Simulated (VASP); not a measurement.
```cif
data_HgS
_chemical_formula_sum 'Hg1 S1'
_space_group_name_H-M_alt 'P 1'
_space_group_IT_number 1
_cell_length_a 4.24706
_cell_length_b 4.24706
_cell_length_c 4.24706
_cell_angle_alpha 60.000
_cell_angle_beta 60.000
_cell_angle_gamma 60.000
loop_
_space_group_symop_operation_xyz
  'x, y, z'
loop_
_atom_site_label
_atom_site_type_symbol
_atom_site_fract_x
_atom_site_fract_y
_atom_site_fract_z
_atom_site_occupancy
Hg1 Hg 0.00000 0.00000 0.00000 1
S1 S 0.25000 0.25000 0.25000 1
```

Method: PW91 GGA, VASP's PBE PAW potentials (set 64) (plane waves; VASP). Run with 520 eV cut-off, 11×11×11 Γ-centred mesh, first-order Methfessel-Paxton smearing of 0.10 eV, potentials Hg S.

### Question
Give the energy at these volumes per atom, relative to the lowest: 25.44, 26.25, 27.06, 27.87, 28.68 Å³.

### Answer
18.0, 4.4, 0.0, 3.4, 13.3 meV/atom. A third-order Birch-Murnaghan fit gives B0 = 50.6 GPa and B0′ = 4.9.

Measured: a 5.841 Å at 295 K (computed value off by +2.8 %), as given by Cardona et al., (2009), arXiv:0908.2634. The calculation is for a static lattice, while the measured a holds thermal and zero-point effects, which are part of the difference.

The compound is HgS in the zinc blende structure, metacinnabar; cinnabar is the stable form. It was relaxed first, which changed the volume by +8 %.
